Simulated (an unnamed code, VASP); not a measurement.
**SnCl: VASP beside the unnamed code**

The input INCAR:

```
SYSTEM = SnCl
PREC     = Accurate       ! precision mode
ENCUT    = 520            ! plane-wave cutoff, eV
EDIFF    = 1E-7           ! SCF threshold, eV
ISMEAR   = -1             ! smearing method
SIGMA    = 0.05           ! smearing width, eV
LREAL    = .FALSE.        ! projectors in reciprocal space
LASPH    = .TRUE.         ! aspherical terms in the spheres
NELM     = 80             ! most SCF steps
ALGO     = Normal         ! electronic algorithm
ISIF     = 2              ! what is computed and relaxed
LWAVE    = .FALSE.        ! write WAVECAR
LCHARG   = .TRUE.         ! write CHGCAR
GGA      = PE             ! functional
LELF     = .TRUE.         ! ELF
LVHAR    = .TRUE.       
NBANDS   = 29             ! bands
```

File KPOINTS:

```
Automatic mesh
0
G
  9 9 3
  0 0 0
```

Contents of POSCAR:

```
SnCl
1.0
    3.4975457026      0.0000000000      0.0000000000
   -1.7487728513      3.0289634293      0.0000000000
    0.0000000000      0.0000000000     10.0622090000
Sn Cl
2 2
Direct
    0.6513950000      0.3195200000      0.8192230000
    0.3297370000      0.6699120000      0.3206970000
    0.6793670000      0.3589000000      0.5579090000
    0.3279490000      0.6588640000      0.0523980000
```

input.yaml

```yaml
crystal:
  lattice:
    - [3.4975457026, 0.0, 0.0]
    - [-1.7487728513, 3.0289634293, 0.0]
    - [0.0, 0.0, 10.062209]
  atoms:
    - { symbol: Sn, position: [0.651395, 0.31952, 0.819223] }
    - { symbol: Sn, position: [0.329737, 0.669912, 0.320697] }
    - { symbol: Cl, position: [0.679367, 0.3589, 0.557909] }
    - { symbol: Cl, position: [0.327949, 0.658864, 0.052398] }
hamiltonian:
  xc: pbe
  pseudopotentials: { kind: paw }
kpoints:
  mp_grid: { grid: [9, 9, 3] }
scf:
  occupations: { method: fermi_dirac, width: 0.05 }
output:
  forces: true
  stress: true
  eigenvalues: true
```

Change from the starting cell: atoms moved at random, drawn with an rms of 0.05 Å.

Alike in both runs: task single point; functional PBE; k mesh 9 × 9 × 3; occupations fermi-dirac, width 0.05 eV; no spin polarisation.

|  | VASP | unnamed code |
| --- | --- | --- |
| version | VASP 6.6.1 | unnamed code |
| potentials or method | VASP PAW PBE potentials, release 64 (Sn_d, Cl) | unnamed-code PAW |
| plane-wave cutoff (eV) | 520 | 420 |
| valence electrons in the cell | 42 | 42 |

```tsv
	VASP	unnamed code	unnamed code less VASP
gap on the k mesh at the Fermi level (eV)	none	none	-
pressure (GPa)	-0.2	-0.1	+0.07
largest component of the traceless stress (GPa)	0.10	0.11	+0.013
rms of the force components (eV/Å)	0.097	0.095	-0.0012
```

Atom by atom the forces differ by 0.002 eV/Å (rms over components). A gap of «none» marks a metal or a gap that the smearing closes. The functional is the same, so the differences come from potentials, cutoffs and numerics.

Time and hardware:

- unnamed code: 11 s of wall time on 2 threads of an AMD EPYC 7R43 (Zen 3), started by `dft run input.yaml --threads 2 --pin off --max-ram 5120MiB --backend cpu --events-out ev --progress --plain --runs-dir out`.

Each time is that of a single run on a host shared with other jobs, which can slow it. A run may also have computed things that aren't shown. The unnamed code was a development build.
